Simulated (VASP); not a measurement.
# GW on GaSe, part 3 of 4

How does the gap of GaSe change from the starting functional to GW? The cell has space group P6_3/mmc. The start is a cell from a database of measured crystal structures.

VASP 6.6.1, plane waves and PAW; the level of theory is named at each step.

So far, gap on the k-mesh (eV): step 3 (empty bands, functional PBE) 1.18.

The database entry behind the starting cell differs from later determinations by our own check (a about 0.4 % short), so it need not match the best structure at ambient conditions.

### 4. evGW0 (continued)

Level of this step: evGW0 on PBE; plane waves and PAW (Ga_d_GW, Se_GW) (VASP).

OUTCAR, selected parts (step 4):

```text
 Found      7 irreducible k-points:

   k-points           NKPTS =      7   k-points in BZ     NKDIM =     36   number of bands    NBANDS=    728

   NELECT =      76.0000    total number of electrons

 E-fermi :   3.9295

 QP shifts <psi_nk| G(iteration)W_0 |psi_nk>: iteration 1
 for sc-GW calculations column KS-energies equals QP-energies in previous step
 and V_xc(KS)=  KS-energies - (<T + V_ion + V_H > + <T+V_H+V_ion>^1  + <V_x>^1)
 k-point   1 :       0.0000    0.0000    0.0000
  band No.  KS-energies  QP-energies   sigma(KS)   V_xc(KS)     V^pw_x(r,r')   Z            occupation Imag(sigma)
    ...
     35       2.2834       1.5980     -13.4244     -12.5149     -14.8174       0.7536       2.0000       0.0585
     36       2.4243       1.7507     -13.5050     -12.6131     -14.8332       0.7552       2.0000       0.0570
     37       2.4243       1.7507     -13.5050     -12.6131     -14.8332       0.7552       2.0000       0.0570
     38       3.3374       2.6720     -13.0398     -12.1628     -14.0662       0.7587       2.0000       0.0517
     39       4.5215       4.9088     -10.4943     -10.9911      -6.8936       0.7795       0.0000      -0.0615
     40       5.5404       5.9041     -10.9808     -11.4535      -7.2334       0.7694       0.0000      -0.0606
     41       5.8170       6.1286     -10.0475     -10.4479      -6.0680       0.7782       0.0000      -0.0698
     42       5.8968       6.2145     -10.1771     -10.5855      -6.2026       0.7779       0.0000      -0.0678
    ...

 k-point   2 :       0.1667    0.0000    0.0000
  band No.  KS-energies  QP-energies   sigma(KS)   V_xc(KS)     V^pw_x(r,r')   Z            occupation Imag(sigma)
    ...
     35       1.8927       1.1849     -13.2310     -12.2868     -14.7227       0.7497       2.0000       0.0601
     36       2.0754       1.3788     -13.3551     -12.4296     -14.7751       0.7527       2.0000       0.0586
     37       2.1097       1.3599     -12.2681     -11.2732     -13.5534       0.7536       2.0000       0.0529
     38       3.0257       2.3507     -12.9302     -12.0403     -14.0157       0.7584       2.0000       0.0519
     39       5.8131       6.2167     -11.0538     -11.5823      -7.2489       0.7638       0.0000      -0.0591
     40       5.8756       6.0537      -9.5547      -9.7848      -5.6262       0.7741       0.0000      -0.0713
     41       6.1531       6.5663     -11.1605     -11.7052      -7.2310       0.7586       0.0000      -0.0613
     42       6.2201       6.4368      -9.8332     -10.1150      -5.8037       0.7690       0.0000      -0.0729
    ...

 k-point   3 :       0.3333    0.0000    0.0000
  band No.  KS-energies  QP-energies   sigma(KS)   V_xc(KS)     V^pw_x(r,r')   Z            occupation Imag(sigma)
    ...
     35       1.2823       0.5426     -13.0153     -12.0188     -14.6958       0.7423       2.0000       0.0652
     36       1.4966       0.7672     -13.1579     -12.1789     -14.7602       0.7451       2.0000       0.0629
     37       1.8372       1.1220     -12.2202     -11.2678     -13.5142       0.7510       2.0000       0.0551
     38       1.9713       1.2363     -12.4742     -11.4964     -13.8023       0.7518       2.0000       0.0559
     39       4.7397       4.8023      -9.1569      -9.2368      -5.5800       0.7824       0.0000      -0.0722
     40       5.2292       5.5361     -10.3284     -10.7257      -6.6428       0.7726       0.0000      -0.0591
     41       5.4576       5.5689      -9.8224      -9.9664      -6.1321       0.7727       0.0000      -0.0707
     42       5.7205       6.0839     -10.6449     -11.1183      -6.7804       0.7676       0.0000      -0.0618
    ...

 QP shifts <psi_nk| G(iteration)W_0 |psi_nk>: iteration 2
 k-point   1 :       0.0000    0.0000    0.0000
  band No. old QP-enery  QP-energies   sigma(KS)   T+V_ion+V_H  V^pw_x(r,r')   Z            occupation Imag(sigma)
    ...
     35       1.5980       1.4657     -13.3759      14.7983     -14.8174       0.7534       2.0000       0.0597
     36       1.7507       1.6208     -13.4584      15.0374     -14.8332       0.7562       2.0000       0.0590
     37       1.7507       1.6208     -13.4584      15.0374     -14.8332       0.7562       2.0000       0.0590
     38       2.6720       2.5496     -12.9890      15.5002     -14.0662       0.7609       2.0000       0.0523
     39       4.9088       4.9254     -10.5826      15.5127      -6.8936       0.7817       0.0000      -0.0647
     40       5.9041       5.9199     -11.0693      16.9939      -7.2334       0.7705       0.0000      -0.0630
     41       6.1286       6.1457     -10.1142      16.2648      -6.0680       0.7787       0.0000      -0.0714
     42       6.2145       6.2316     -10.2459      16.4823      -6.2026       0.7784       0.0000      -0.0694
    ...

 QP shifts <psi_nk| G(iteration)W_0 |psi_nk>: iteration 3
 k-point   1 :       0.0000    0.0000    0.0000
  band No. old QP-enery  QP-energies   sigma(KS)   T+V_ion+V_H  V^pw_x(r,r')   Z            occupation Imag(sigma)
    ...
     35       1.4657       1.4363     -13.3716      14.7983     -14.8174       0.7536       2.0000       0.0595
     36       1.6208       1.5922     -13.4544      15.0374     -14.8332       0.7563       2.0000       0.0589
     37       1.6208       1.5922     -13.4544      15.0374     -14.8332       0.7563       2.0000       0.0589
     38       2.5496       2.5235     -12.9848      15.5002     -14.0662       0.7625       2.0000       0.0521
     39       4.9254       4.9203     -10.5938      15.5127      -6.8936       0.7818       0.0000      -0.0649
     40       5.9199       5.9151     -11.0802      16.9939      -7.2334       0.7708       0.0000      -0.0636
     41       6.1457       6.1421     -10.1238      16.2648      -6.0680       0.7793       0.0000      -0.0720
     42       6.2316       6.2278     -10.2556      16.4823      -6.2026       0.7795       0.0000      -0.0699
    ...

 QP shifts <psi_nk| G(iteration)W_0 |psi_nk>: iteration 4
 k-point   1 :       0.0000    0.0000    0.0000
  band No. old QP-enery  QP-energies   sigma(KS)   T+V_ion+V_H  V^pw_x(r,r')   Z            occupation Imag(sigma)
    ...
     35       1.4363       1.4293     -13.3713      14.7983     -14.8174       0.7538       2.0000       0.0594
     36       1.5922       1.5854     -13.4542      15.0374     -14.8332       0.7567       2.0000       0.0588
     37       1.5922       1.5854     -13.4542      15.0374     -14.8332       0.7567       2.0000       0.0588
     38       2.5235       2.5174     -12.9846      15.5002     -14.0662       0.7629       2.0000       0.0520
     39       4.9203       4.9179     -10.5954      15.5127      -6.8936       0.7822       0.0000      -0.0651
     40       5.9151       5.9128     -11.0818      16.9939      -7.2334       0.7712       0.0000      -0.0638
     41       6.1421       6.1402     -10.1251      16.2648      -6.0680       0.7798       0.0000      -0.0721
     42       6.2278       6.2260     -10.2569      16.4823      -6.2026       0.7804       0.0000      -0.0701
    ...

[... 8 parts as in an earlier step ...]

[... 22 further parts left out ...]
```

This step gave:

```yaml
quasiparticle_gap_on_the_mesh: 2.103 eV
smallest_direct_quasiparticle_gap_on_the_mesh: 2.401 eV
gap_of_the_starting_orbitals_on_the_mesh: 1.184 eV
```

QP gap by iteration, by row:

```csv
iteration,gap (eV),direct gap (eV)
1,1.976,2.237
2,2.08,2.376
3,2.099,2.397
4,2.103,2.401
```

GW takes the gap from 1.184 to 2.103 eV. The last pass still moved it by +4 meV. Spin-orbit coupling is left out. The value holds for 728 bands, ENCUTGW = 140 eV and this mesh, and isn't shown to be converged in them.

### 5. Orbitals for another starting point

This step: PBE; plane waves and PAW (Ga_d_GW, Se_GW) (VASP 6.6.1).

A hybrid converges faster from good orbitals, so a cheap PBE run writes WAVECAR first.

INCAR

```
SYSTEM = GaSe
PREC = Accurate
ENCUT = 430
EDIFF = 1E-05
NELM = 100
ISMEAR = 0
SIGMA = 0.01
LREAL = .FALSE.
ALGO = Normal
GGA = PE
NBANDS = 47
LORBIT = 11
LWAVE = .TRUE.
LCHARG = .FALSE.
KPAR = 4
NCORE = 2
```

POSCAR

```
GaSe
1.0
    3.7420000000      0.0000000000      0.0000000000
   -1.8710000000      3.2406670610      0.0000000000
    0.0000000000      0.0000000000     15.9190000000
Ga Se
4 4
Direct
    0.3333333333      0.6666666667      0.1770000000
    0.6666666667      0.3333333333      0.6770000000
    0.3333333333      0.6666666667      0.3230000000
    0.6666666667      0.3333333333      0.8230000000
    0.3333333333      0.6666666667      0.6000000000
    0.6666666667      0.3333333333      0.1000000000
    0.3333333333      0.6666666667      0.9000000000
    0.6666666667      0.3333333333      0.4000000000
```

KPOINTS

```
Automatic mesh
0
Gamma
6 6 1
0 0 0
```

Potentials, in the order of the species: Ga_d_GW and Se_GW (PBE family, release 64).

Launch:

```console
$ mpirun -np 8 vasp_std
```

What it wrote:

```text
[banner, memory and clock lines left out]
running    8 mpi-ranks, on    1 nodes
 distrk:  each k-point on    2 cores,    4 groups
 distr:  one band on    2 cores,    1 groups

 POSCAR found type information on POSCAR GaSe
 POSCAR found :  2 types and       8 ions
 LDA part: xc-table for (Slater+PW92), standard interpolation
 POSCAR, INCAR and KPOINTS ok, starting setup
 FFT: planning ... GRIDC
 FFT: planning ... GRID_SOFT
 FFT: planning ... GRID
 WAVECAR not read
 entering main loop
       N       E                     dE             d eps       ncg     rms          rms(c)
DAV:   1     0.793359384500E+03    0.79336E+03   -0.32846E+04   658   0.170E+03
DAV:   2     0.812985138460E+02   -0.71206E+03   -0.69251E+03   742   0.493E+02
DAV:   3    -0.225347653066E+02   -0.10383E+03   -0.10162E+03   821   0.223E+02
DAV:   4    -0.303105295374E+02   -0.77758E+01   -0.77339E+01  1012   0.575E+01
DAV:   5    -0.304940263454E+02   -0.18350E+00   -0.18326E+00   926   0.924E+00    0.802E+00
DAV:   6    -0.300267985623E+02    0.46723E+00   -0.84236E-01  1020   0.156E+01    0.467E+00
DAV:   7    -0.299527979494E+02    0.74001E-01   -0.62275E-01   878   0.365E+00    0.942E-01
DAV:   8    -0.299555266690E+02   -0.27287E-02   -0.45189E-02   940   0.179E+00    0.246E-01
DAV:   9    -0.299552856757E+02    0.24099E-03   -0.12095E-02   901   0.997E-01    0.714E-02
DAV:  10    -0.299556037611E+02   -0.31809E-03   -0.18503E-03   964   0.501E-01    0.286E-02
DAV:  11    -0.299556426313E+02   -0.38870E-04   -0.20832E-04   950   0.215E-01    0.166E-02
DAV:  12    -0.299556830729E+02   -0.40442E-04   -0.66737E-05   652   0.411E-02    0.472E-03
DAV:  13    -0.299556861269E+02   -0.30541E-05   -0.71346E-06   573   0.261E-02
   1 F= -.29955686E+02 E0= -.29955686E+02  d E =-.188947E-11
 writing wavefunctions
```

It took 6.2 s on 8 MPI ranks of Intel Xeon 6975P-C (Granite Rapids), shared host; peak memory 1.6 GiB; 44 s of CPU time.

From OUTCAR (step 5):

```text
   k-points           NKPTS =      7   k-points in BZ     NKDIM =      7   number of bands    NBANDS=     47

   NELECT =      76.0000    total number of electrons

 E-fermi :   3.3799

 k-point     1 :       0.0000    0.0000    0.0000
  band No.  band energies     occupation
    ...
     34       2.2834      2.00000
     35       2.2834      2.00000
     36       2.4242      2.00000
     37       2.4242      2.00000
     38       3.3372      2.00000
     39       4.5215      0.00000
     40       5.5404      0.00000
     41       5.8170      0.00000
     42       5.8968      0.00000
     43       7.3208      0.00000
    ...

  Total        2.4681833      2.4681833      6.0214475      0.0000000      0.0000000     -0.0000000
  in kB       20.4849078     20.4849078     49.9755413      0.0000000      0.0000000     -0.0000000
  external PRESSURE =      30.3151190 kB  Pullay stress =       0.0000000 kB

 POSITION                                       TOTAL-FORCE (eV/Angst)
 -----------------------------------------------------------------------------------
     -0.00000      2.16044      2.81766         0.000000     -0.000000     -1.249148
      1.87100      1.08022     10.77716         0.000000     -0.000000     -1.249148
     -0.00000      2.16044      5.14184         0.000000     -0.000000      1.249148
      1.87100      1.08022     13.10134        -0.000000      0.000000      1.249148
     -0.00000      2.16044      9.55140        -0.000000      0.000000      0.243064
      1.87100      1.08022      1.59190        -0.000000      0.000000      0.243064
     -0.00000      2.16044     14.32710        -0.000000      0.000000     -0.243064
      1.87100      1.08022      6.36760        -0.000000      0.000000     -0.243064
 -----------------------------------------------------------------------------------
    total drift:                                0.000000     -0.000000      0.000000

  FREE ENERGIE OF THE ION-ELECTRON SYSTEM (eV)
  ---------------------------------------------------
  free  energy   TOTEN  =       -29.9556861269 eV

  energy  without entropy=      -29.9556861269  energy(sigma->0) =      -29.95568613

[... 9 parts as in an earlier step ...]

[... 7 further parts left out ...]
```

This step gave:

```
Fermi energy : 3.380 eV
pressure     : 3.032 GPa
```

The run ends at a pressure of 3.03 GPa, with forces up to 1.2 eV/Å.

### 6. Another starting point

This step: HSE06; plane waves and PAW (Ga_d_GW, Se_GW) (VASP 6.6.1).

To see how much the result owes to its start, the ground state is made again with HSE06. EDIFF is tight for accurate orbitals, and a narrow smearing avoids fractional occupations.

INCAR

```
SYSTEM = GaSe
PREC = Accurate
ENCUT = 430
EDIFF = 1E-08
NELM = 100
ISMEAR = 0
SIGMA = 0.01
LREAL = .FALSE.
ALGO = Normal
LHFCALC = .TRUE.
AEXX = 0.25
GGA = PE
HFSCREEN = 0.2
LASPH = .TRUE.
NBANDS = 47
PRECFOCK = Fast
LORBIT = 11
LWAVE = .TRUE.
LCHARG = .FALSE.
KPAR = 4
```

POSCAR is that of step 5.

KPOINTS is that of step 5.

The WAVECAR or CHGCAR of an earlier step is read.

Launch:

```console
$ mpirun -np 8 vasp_std
```

What it wrote:

```text
[banner, memory and clock lines left out]
running    8 mpi-ranks, on    1 nodes
 distrk:  each k-point on    2 cores,    4 groups
 distr:  one band on    1 cores,    2 groups

 POSCAR found type information on POSCAR GaSe
 POSCAR found :  2 types and       8 ions
 [... a notice as in an earlier step ...]

 LDA part: xc-table for (Slater+PW92), standard interpolation
 [... a notice as in an earlier step ...]

 found WAVECAR, reading the header
  number of bands has changed, file:    47 present:    48
  trying to continue reading WAVECAR, but it might fail
 POSCAR, INCAR and KPOINTS ok, starting setup
 FFT: planning ... GRIDC
 FFT: planning ... GRID_SOFT
 FFT: planning ... GRID
 reading WAVECAR
 random initialization beyond band           47
 the WAVECAR file was read successfully
 initial charge from wavefunction
 entering main loop
       N       E                     dE             d eps       ncg     rms          rms(c)
DAV:   1    -0.363188558337E+02   -0.36319E+02   -0.25711E+00   920   0.254E+01    0.127E+00
DAV:   2    -0.363057578610E+02    0.13098E-01   -0.56339E-01   992   0.835E+00    0.713E-01
DAV:   3    -0.363008310127E+02    0.49268E-02   -0.39174E-02   888   0.231E+00    0.375E-01
DAV:   4    -0.363004452311E+02    0.38578E-03   -0.51207E-03  1048   0.568E-01    0.214E-01
DAV:   5    -0.363001540092E+02    0.29122E-03   -0.60705E-04   984   0.136E-01    0.130E-01
DAV:   6    -0.362999678246E+02    0.18618E-03   -0.11805E-04   976   0.645E-02    0.776E-02
DAV:   7    -0.362999147108E+02    0.53114E-04   -0.81935E-05   880   0.328E-02    0.456E-02
DAV:   8    -0.362998991721E+02    0.15539E-04   -0.17856E-05  1048   0.189E-02    0.270E-02
DAV:   9    -0.362998932223E+02    0.59498E-05   -0.27454E-06  1040   0.103E-02    0.161E-02
DAV:  10    -0.362998913246E+02    0.18977E-05   -0.11691E-06   936   0.661E-03    0.952E-03
DAV:  11    -0.362998906602E+02    0.66432E-06   -0.32595E-07   928   0.403E-03    0.566E-03
DAV:  12    -0.362998904216E+02    0.23867E-06   -0.10823E-07   752   0.260E-03    0.337E-03
DAV:  13    -0.362998903278E+02    0.93802E-07   -0.51202E-08   760   0.211E-03    0.201E-03
DAV:  14    -0.362998902886E+02    0.39141E-07   -0.18205E-08   552   0.179E-03    0.122E-03
DAV:  15    -0.362998902664E+02    0.22248E-07   -0.14220E-08   544   0.175E-03    0.731E-04
DAV:  16    -0.362998902534E+02    0.12964E-07   -0.84122E-09   456   0.153E-03    0.445E-04
DAV:  17    -0.362998902441E+02    0.93696E-08   -0.65359E-09   456   0.133E-03
   1 F= -.36299890E+02 E0= -.36299890E+02  d E =-.262644E-68
 writing wavefunctions
```

Run time: 6.2 min. Hardware: 8 MPI ranks; peak memory 2.8 GiB.

From OUTCAR (step 6):

```text
   k-points           NKPTS =      7   k-points in BZ     NKDIM =     36   number of bands    NBANDS=     48

   NELECT =      76.0000    total number of electrons

  exchange ACFDT corr.  =         0.00000000  see jH, gK, PRB 81, 115126

 E-fermi :   2.9807

 k-point     1 :       0.0000    0.0000    0.0000
  band No.  band energies     occupation
    ...
     34       1.7198      2.00000
     35       1.7198      2.00000
     36       1.8723      2.00000
     37       1.8723      2.00000
     38       2.8586      2.00000
     39       4.9722      0.00000
     40       5.9784      0.00000
     41       6.2447      0.00000
     42       6.3290      0.00000
     43       7.7792      0.00000
    ...

 POSITION                                       TOTAL-FORCE (eV/Angst)
 -----------------------------------------------------------------------------------
     -0.00000      2.16044      2.81766        -0.000000     -0.000000     -1.527620
      1.87100      1.08022     10.77716         0.000000      0.000000     -1.527620
     -0.00000      2.16044      5.14184        -0.000000      0.000000      1.527620
      1.87100      1.08022     13.10134         0.000000      0.000000      1.527620
     -0.00000      2.16044      9.55140        -0.000000      0.000000      0.575274
      1.87100      1.08022      1.59190         0.000000     -0.000000      0.575274
     -0.00000      2.16044     14.32710        -0.000000      0.000000     -0.575274
      1.87100      1.08022      6.36760         0.000000      0.000000     -0.575274
 -----------------------------------------------------------------------------------
    total drift:                               -0.000000      0.000000      0.000001

  FREE ENERGIE OF THE ION-ELECTRON SYSTEM (eV)
  ---------------------------------------------------
  free  energy   TOTEN  =       -36.2998902441 eV

  energy  without entropy=      -36.2998902441  energy(sigma->0) =      -36.29989024

[... 8 parts as in an earlier step ...]

[... 8 further parts left out ...]
```

The k-mesh is coarse for exact exchange; levels may shift by about 0.1 eV on a finer one. The PAW data sets were made with PBE, which is usual practice but a small mismatch for other functionals.

Numbers from this step:

```yaml
free_energy_toten: -36.30 eV
fermi_energy: 2.981 eV
gap_on_the_k_mesh: 1.942 eV
least_direct_gap_on_the_k_mesh: 2.114 eV
```

### 7. Empty bands, functional HSE06

ALGO = Exact makes the empty bands from the converged ground state in one step. LOPTICS writes the k-derivatives of the orbitals (WAVEDER), which give the long-wavelength limit of the screening.

INCAR

```
SYSTEM = GaSe
PREC = Accurate
ENCUT = 430
ISMEAR = 0
SIGMA = 0.01
LREAL = .FALSE.
LHFCALC = .TRUE.
AEXX = 0.25
GGA = PE
HFSCREEN = 0.2
LASPH = .TRUE.
NBANDS = 728
PRECFOCK = Fast
ALGO = Exact
NELM = 1
LWAVE = .TRUE.
LCHARG = .FALSE.
LOPTICS = .TRUE.
NEDOS = 1000
CSHIFT = 0.1
```

POSCAR is that of step 6.

KPOINTS is that of step 6.

The WAVECAR or CHGCAR of an earlier step is read.

Launch:

```console
$ mpirun -np 8 vasp_std
```

What it wrote:

```text
[... set-up lines as in an earlier step ...]
 entering main loop
       N       E                     dE             d eps       ncg     rms          rms(c)
DIA:   1    -0.362998902296E+02   -0.36300E+02    0.00000E+00     0   0.000E+00
   1 F= -.36299890E+02 E0= -.36299890E+02  d E =-.479528E-12
 writing wavefunctions
 optical routines
 imaginary and real dielectric function
 recalculating local potential from charge density
 direction            1
 direction            2
 direction            3
```

The job ended after 27 min (8 MPI ranks; peak memory 7.2 GiB; 3.7 h of CPU time).

Parts of OUTCAR (step 7):

```text
 POSITION                                       TOTAL-FORCE (eV/Angst)
 -----------------------------------------------------------------------------------
     -0.00000      2.16044      2.81766         0.000000     -0.000000     -1.527668
      1.87100      1.08022     10.77716        -0.000000      0.000000     -1.527668
     -0.00000      2.16044      5.14184         0.000000     -0.000000      1.527668
      1.87100      1.08022     13.10134        -0.000000      0.000000      1.527668
     -0.00000      2.16044      9.55140         0.000000     -0.000000      0.575270
      1.87100      1.08022      1.59190         0.000000      0.000000      0.575270
     -0.00000      2.16044     14.32710         0.000000     -0.000000     -0.575270
      1.87100      1.08022      6.36760         0.000000      0.000000     -0.575270
 -----------------------------------------------------------------------------------
    total drift:                                0.000000     -0.000000     -0.000000

  FREE ENERGIE OF THE ION-ELECTRON SYSTEM (eV)
  ---------------------------------------------------
  free  energy   TOTEN  =       -36.2998902296 eV

  energy  without entropy=      -36.2998902296  energy(sigma->0) =      -36.29989023

[... 2 parts as in an earlier step ...]

[... 1 further part left out ...]
[key lines of the parts left out:]
E-fermi :   2.9029
```

(Part 3 of 4 ends here.)

[Lines on the potential files, build, host, timing and source positions are cut from VASP's logs without a mark.]

[Logs are printed without paths, hosts, clocks, repeated set-up lines and the standing remarks that a program may print on its own settings, such as how far it seeks lower states.]

[Hosts, paths, dates, database ids (printed as entryN), source tags and the programs' standing remarks are cut or masked in the printed files.]

[Pressures printed for these runs are not shown converged in the cutoff: they can be off by several GPa and have the wrong sign.]

[In band tables of VASP the shares of atoms and orbitals are scaled to a sum of 1 inside the atoms' spheres.]
